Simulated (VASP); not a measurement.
**CdBr under several levels and settings**

Several runs on CdBr, each with its own level, job or cell. The steps: relaxation of the start cell, second relaxation, reference run, self-consistent run (PBEsol, atoms displaced), changed input, relaxing cell and atoms (r2SCAN, cell compressed, through ASE) and total and projected DOS (TB-mBJ). The cell is invented: other elements were put on sites of a known structure type. It may not be a known or stable phase. Left out of this account: 3 further runs (core levels: it ended without a result to show; density of states: its DOS was misread; orbitals: starting orbitals for a run that is left out).

Program: VASP 6.6.1. Level of theory: PBE; plane waves and PAW (Cd, Br), in the first sound run; inputs show where later runs differ. Results are calculated unless marked as measured.

## 1. Set-up

Before any relaxation, the start is as follows. It takes space group P4/mmm (No. 123, tetragonal). The conventional cell has a = 3.363 Å, b = 3.363 Å, c = 4.844 Å, α = 90.00°, β = 90.00°, γ = 90.00°. Nearest to Cd lie 4 Cd at 3.36 Å and 8 Br at 3.39 Å. Nearest to Br lie 4 Br at 3.36 Å and 8 Cd at 3.39 Å. Farther neighbours and most contacts between anions are not listed.

## 2. Relaxation of the start cell

The start need not lie at this functional's minimum. ISIF = 3 frees volume, shape and positions, and EDIFFG sets the threshold on forces and stress at which the search stops. PBE, the usual starting point, adds the gradient of the density.

The input, INCAR:

```
SYSTEM = CdBr
PREC = Accurate
ENCUT = 400
EDIFF = 1E-06
NELM = 100
ISMEAR = -1
SIGMA = 0.05
LREAL = .FALSE.
ALGO = Normal
GGA = PE
LORBIT = 11
LWAVE = .FALSE.
LCHARG = .FALSE.
IBRION = 2
NSW = 60
ISIF = 3
EDIFFG = -0.01
```

The input, POSCAR:

```
CdBr
1.0
    3.3632311200      0.0000000000      0.0000000000
    0.0000000000      3.3632311200      0.0000000000
    0.0000000000      0.0000000000      4.8437139000
Cd Br
1 1
Direct
    0.0000000000      0.0000000000      0.0000000000
    0.5000000000      0.5000000000      0.5000000000
```

The input, KPOINTS:

```
Automatic mesh
0
Gamma
7 7 5
0 0 0
```

The projector-augmented-wave data sets are Cd and Br (PBE family, release 64).

The run is started by

```
mpirun -np 1 vasp_std
```

Output:

```text
[banner, memory and clock lines left out]
running    1 mpi-ranks, on    1 nodes
 distrk:  each k-point on    1 cores,    1 groups
 distr:  one band on    1 cores,    1 groups

 POSCAR found type information on POSCAR CdBr
 POSCAR found :  2 types and       2 ions
 LDA part: xc-table for (Slater+PW92), standard interpolation
 POSCAR, INCAR and KPOINTS ok, starting setup
 FFT: planning ... GRIDC
 FFT: planning ... GRID_SOFT
 FFT: planning ... GRID
 WAVECAR not read
 entering main loop
       N       E                     dE             d eps       ncg     rms          rms(c)
DAV:   1     0.106881773021E+03    0.10688E+03   -0.81010E+03   796   0.104E+03
DAV:   2     0.199247923824E+01   -0.10489E+03   -0.10091E+03   930   0.284E+02
DAV:   3    -0.296138993647E+01   -0.49539E+01   -0.49268E+01   855   0.620E+01
DAV:   4    -0.298193071515E+01   -0.20541E-01   -0.20539E-01   885   0.404E+00
DAV:   5    -0.298202647591E+01   -0.95761E-04   -0.95760E-04   875   0.271E-01    0.487E+00
DAV:   6    -0.247768192879E+01    0.50434E+00   -0.72122E-01   898   0.860E+00    0.302E+00
DAV:   7    -0.243101557173E+01    0.46666E-01   -0.15296E-01   865   0.276E+00    0.137E+00
DAV:   8    -0.242628140881E+01    0.47342E-02   -0.17280E-02   845   0.148E+00    0.296E-01
DAV:   9    -0.242607035269E+01    0.21106E-03   -0.27398E-03   860   0.458E-01    0.995E-02
DAV:  10    -0.242602013165E+01    0.50221E-04   -0.25539E-04   830   0.153E-01    0.591E-02
DAV:  11    -0.242603072567E+01   -0.10594E-04   -0.34456E-05   865   0.557E-02    0.152E-02
DAV:  12    -0.242603013253E+01    0.59314E-06   -0.32418E-06   801   0.197E-02
   1 F= -.24260301E+01 E0= -.24180247E+01  d E =-.242603E+01
 curvature:   0.00 expect dE= 0.000E+00 dE for cont linesearch  0.000E+00
 trial: gam= 0.00000 g(F)=  0.000E+00 g(S)=  0.179E+00 ort = 0.000E+00 (trialstep = 0.100E+01)
 search vector abs. value=  0.179E+00
 bond charge predicted
       N       E                     dE             d eps       ncg     rms          rms(c)
DAV:   1    -0.295876291465E+01   -0.53273E+00   -0.25679E+01   785   0.461E+01    0.352E+00
DAV:   2    -0.270700543933E+01    0.25176E+00   -0.18072E-01   805   0.438E+00    0.202E+00
DAV:   3    -0.257645103451E+01    0.13055E+00   -0.14358E-01   815   0.353E+00    0.527E-01
DAV:   4    -0.257665437336E+01   -0.20334E-03   -0.76972E-03   790   0.100E+00    0.304E-01
DAV:   5    -0.257663779399E+01    0.16579E-04   -0.22136E-04   855   0.176E-01    0.113E-01
DAV:   6    -0.257666335190E+01   -0.25558E-04   -0.55732E-05   825   0.708E-02    0.128E-02
DAV:   7    -0.257666353182E+01   -0.17993E-06   -0.42468E-06   810   0.192E-02
   2 F= -.25766635E+01 E0= -.25672582E+01  d E =-.150633E+00
[...]
3 F= -.26767652E+01 E0= -.26676098E+01  d E =-.250735E+00
[...]
4 F= -.27729856E+01 E0= -.27639757E+01  d E =-.346955E+00
[...]
5 F= -.27863352E+01 E0= -.27776212E+01  d E =-.133497E-01
[...]
6 F= -.27868966E+01 E0= -.27781000E+01  d E =-.139110E-01
[...]
7 F= -.27868922E+01 E0= -.27781032E+01  d E =-.139066E-01
[...]
8 F= -.27870743E+01 E0= -.27781428E+01  d E =-.182124E-03
 trial-energy change:   -0.000182  1 .order   -0.000180   -0.000231   -0.000130
 step:   3.6403(harm=  3.6403)  dis= 0.00000  next Energy=    -2.787157 (dE=-0.264E-03)
 bond charge predicted
       N       E                     dE             d eps       ncg     rms          rms(c)
DAV:   1    -0.278858985899E+01   -0.15154E-02   -0.87866E-02   785   0.270E+00    0.218E-01
DAV:   2    -0.278761686111E+01    0.97300E-03   -0.91492E-04   810   0.419E-01    0.116E-01
DAV:   3    -0.278718497035E+01    0.43189E-03   -0.43369E-04   815   0.240E-01    0.423E-02
DAV:   4    -0.278716905475E+01    0.15916E-04   -0.55494E-05   790   0.813E-02    0.163E-02
DAV:   5    -0.278716885547E+01    0.19927E-06   -0.13624E-06   532   0.122E-02
   9 F= -.27871689E+01 E0= -.27780590E+01  d E =-.276683E-03
 curvature:  -1.84 expect dE=-0.742E-05 dE for cont linesearch -0.502E-06
 trial: gam=-0.00759 g(F)=  0.124E-63 g(S)=  0.402E-05 ort = 0.633E-05 (trialstep = 0.200E+01)
 search vector abs. value=  0.394E-05
 reached required accuracy - stopping structural energy minimisation
```

The job ended after 42 s (1 MPI rank of Intel Xeon Platinum 8488C (Sapphire Rapids), shared host; peak memory 0.15 GiB).

The logs omit lines about the potential files and the build; timing stands in the text.

Parts of OUTCAR (step 2):

```text
ion  position               nearest neighbor table
   1  0.000  0.000  0.000-
   2  0.500  0.500  0.500-

  LATTYP: Found a simple tetragonal cell.
 ALAT       =     3.3632311200
 C/A-ratio  =     1.4401965631

 Subroutine GETGRP returns: Found 16 space group operations
 (whereof 16 operations were pure point group operations)

The static configuration has the point symmetry D_4h.

 Found     30 irreducible k-points:

   k-points           NKPTS =     30   k-points in BZ     NKDIM =     30   number of bands    NBANDS=     13

   dimension x,y,z NGX =    24 NGY =   24 NGZ =   32
   dimension x,y,z NGXF=    48 NGYF=   48 NGZF=   64

   ENCUT  =  400.0 eV  29.40 Ry    5.42 a.u.   5.48  5.48  7.90*2*pi/ulx,y,z

   NELECT =      19.0000    total number of electrons

 k-points in reciprocal lattice and weights: Automatic mesh
   0.00000000  0.00000000  0.00000000       0.004
   0.14285714  0.00000000  0.00000000       0.016
   0.28571429  0.00000000  0.00000000       0.016
   0.42857143  0.00000000  0.00000000       0.016
   0.14285714  0.14285714  0.00000000       0.016
   0.28571429  0.14285714  0.00000000       0.033
   0.42857143  0.14285714  0.00000000       0.033
   0.28571429  0.28571429  0.00000000       0.016
   0.42857143  0.28571429  0.00000000       0.033
[...]
0.42857143  0.28571429  0.40000000       0.065
   0.42857143  0.42857143  0.40000000       0.033

 average (electrostatic) potential at core
       1 -39.4010       2 -64.0280

 E-fermi :   2.2642

 k-point     1 :       0.0000    0.0000    0.0000
  band No.  band energies     occupation
    ...
      6      -5.9159      2.00000
      7      -0.6079      2.00000
      8      -0.6001      2.00000
      9      -0.6001      2.00000
     10      -0.5161      2.00000
     11       8.1291      0.00000
     12       8.2022      0.00000
     13      10.7415      0.00000

 k-point     2 :       0.1429    0.0000    0.0000
  band No.  band energies     occupation
    ...
      6      -5.9139      2.00000
      7      -1.8882      2.00000
      8      -0.4950      2.00000
      9      -0.4144      2.00000
     10       0.6406      2.00000
     11       7.9043      0.00000
     12       8.3155      0.00000
     13      10.2216      0.00000

 k-point     3 :       0.2857    0.0000    0.0000
  band No.  band energies     occupation
    ...
      6      -5.9096      2.00000
      7      -2.9538      2.00000
      8      -0.2469      2.00000
      9      -0.1745      2.00000
     10       1.8154      1.99975
     11       6.4237      0.00000
     12       8.6742      0.00000
     13       9.2237      0.00000

  Total       -0.0089428     -0.0089428     -0.0026123      0.0000000     -0.0000000      0.0000000
  in kB       -0.2681031     -0.2681031     -0.0783176      0.0000000     -0.0000000      0.0000000
  external PRESSURE =      -0.2048413 kB  Pullay stress =       0.0000000 kB

  energy-cutoff  :      400.00
  volume of cell :       53.44
      direct lattice vectors                 reciprocal lattice vectors
     3.778107088  0.000000000  0.000000000     0.264682810  0.000000000  0.000000000
     0.000000000  3.778107088  0.000000000     0.000000000  0.264682810 -0.000000000
     0.000000000  0.000000000  3.743967947     0.000000000  0.000000000  0.267096304

 POSITION                                       TOTAL-FORCE (eV/Angst)
 -----------------------------------------------------------------------------------
      0.00000      0.00000      0.00000         0.000000      0.000000      0.000000
      1.88905      1.88905      1.87198         0.000000     -0.000000      0.000000
 -----------------------------------------------------------------------------------
    total drift:                                0.000000      0.000000     -0.000000

  FREE ENERGIE OF THE ION-ELECTRON SYSTEM (eV)
  ---------------------------------------------------
  free  energy   TOTEN  =        -2.7871688555 eV

  energy  without entropy=       -2.7689491795  energy(sigma->0) =       -2.77805902

 reached required accuracy - stopping structural energy minimisation

 total charge
# of ion       s       p       d       tot
------------------------------------------
    1        0.551   0.094   9.540  10.185
    2        1.628   3.153   0.019   4.800
--------------------------------------------------
tot          2.179   3.246   9.559  14.984

[... 3 further parts left out ...]
```

CONTCAR:

```
CdBr
   1.00000000000000
     3.7781070878864762    0.0000000000000000    0.0000000000000000
     0.0000000000000000    3.7781070878864762    0.0000000000000000
     0.0000000000000000    0.0000000000000000    3.7439679469799443
  Cd              Br
     1     1
Direct
     0.0000000000000000    0.0000000000000000    0.0000000000000000
     0.5000000000000000    0.5000000000000000    0.5000000000000000
```

This run has no spin polarisation. Its electron count is odd, so without a moment it is a metal by construction. The k-mesh is coarse for a metal. The run keeps the 16 symmetry operations of its start, so it cannot find a distortion of lower symmetry.

Relaxation path:

```
step  energy less that of the first step (eV)  largest force (eV/Å)  pressure (GPa)  volume (Å³)
   1                                   0.0000                0.0000           -0.34        54.79
   2                                  -0.1506                0.0000           -0.02        54.20
   3                                  -0.2507                0.0000            0.47        53.31
   4                                  -0.3470                0.0000            1.71        50.64
   5                                  -0.3603                0.0000           -0.24        53.87
   6                                  -0.3609                0.0000            0.06        53.30
   7                                  -0.3609                0.0000            0.03        53.35
   8                                  -0.3610                0.0000            0.01        53.39
   9                                  -0.3611                0.0000           -0.02        53.44
```

```
     cell as run  before  after   change
           a (Å)   3.363  3.778  +12.3 %
           b (Å)   3.363  3.778  +12.3 %
           c (Å)   4.844  3.744  -22.7 %
volume (Å³/atom)   27.39  26.72   -2.5 %
```

Final coordinates:

```xyz
2
Lattice="3.7781 0.0000 0.0000 0.0000 3.7781 0.0000 0.0000 0.0000 3.7440" Properties=species:S:1:pos:R:3 pbc="T T T"
Cd    0.0000    0.0000    0.0000
Br    1.8891    1.8891    1.8720
```

This step gave:

```
electrons                       : 19
bands                           : 13
irreducible k-points            : 30
symmetry operations             : 16
free energy (TOTEN)             : -2.787 eV
energy at zero smearing         : -2.778 eV
Fermi energy                    : 2.264 eV
pressure                        : -0.02048 GPa
metallic                        : yes
SCF cycles over all ionic steps : 65
```

It ends with forces that vanish by symmetry and a pressure of -0.02 GPa.

(Continued in part 2 of 3.)

[Lines on the potential files, build, host, timing and source positions are cut from VASP's logs without a mark.]

[Logs are printed without paths, hosts, clocks, repeated set-up lines and the standing remarks that a program may print on its own settings, such as how far it seeks lower states.]

[Hosts, paths, dates, database ids (printed as entryN), source tags and the programs' standing remarks are cut or masked in the printed files.]

[A measured line is paired with the nearest computed mode of its activity, which favours agreement.]

[In band tables of VASP the shares of atoms and orbitals are scaled to a sum of 1 inside the atoms' spheres.]
